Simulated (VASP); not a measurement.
Set up this calculation in VASP 6.6.1, as the native input.

```
Task                   : single point
Functional             : PBE
Potentials or basis    : VASP PAW PBE potentials, release 64 (Ru_sv_GW, K_sv_GW, N_GW)
Cutoff                 : 450 eV
k mesh                 : 4 × 4 × 2
Occupations            : gaussian, width 0.02 eV
Spin                   : no spin polarisation
Further INCAR settings : ALGO = Fast; EDIFF = 1e-06
```

The structure of KRuN lies in POSCAR:

```
KRuN
1.0
    2.8411024619     -1.6455321026      0.0000000000
    2.8411024619      1.6455321026      0.0000000000
   -1.8915224924      0.0000000000      5.6028914484
Ru K N
1 1 1
Direct
    0.4229420000      0.4229420000      0.5454880000
    0.9277120000      0.9277120000      0.0591830000
    0.7313450000      0.7313450000      0.4683280000
```

The cell comes from a database or a generator and needn't be the stable form of this composition.

These files were run (other wordings do the same):

INCAR

```
  PREC = Accurate
  ENCUT = 450
  EDIFF = 1E-6
  ISMEAR = 0
  SIGMA = 0.02
  LREAL = False
  LASPH = True
  NELM = 80
  ALGO = Fast
  ISIF = 2
  LWAVE = False
  LCHARG = False
  GGA = PE
```

KPOINTS

```
Automatic mesh
0
Gamma
  4 4 2
```

Potentials or basis: VASP PAW PBE potentials, release 64 (Ru_sv_GW, K_sv_GW, N_GW).

Run with:

```sh
$ cat potpaw_PBE.64/Ru_sv_GW/POTCAR potpaw_PBE.64/K_sv_GW/POTCAR potpaw_PBE.64/N_GW/POTCAR > POTCAR
$ mpirun -np 1 vasp_std > vasp.out
```

Results of the run:

| Property | Result |
| --- | --- |
| Largest force | 0.428 eV/Å |
| Band gap on the k mesh | 0.88 eV, indirect (least direct gap 1.65 eV) |

Caveat: the k mesh is coarse (spacing up to 0.56 Å⁻¹), so the values aren't converged.

Wall time 18 s on 1 thread of AMD EPYC 9R45 96-Core Processor (Zen 5) (shared host), peak memory 0.15 GiB.
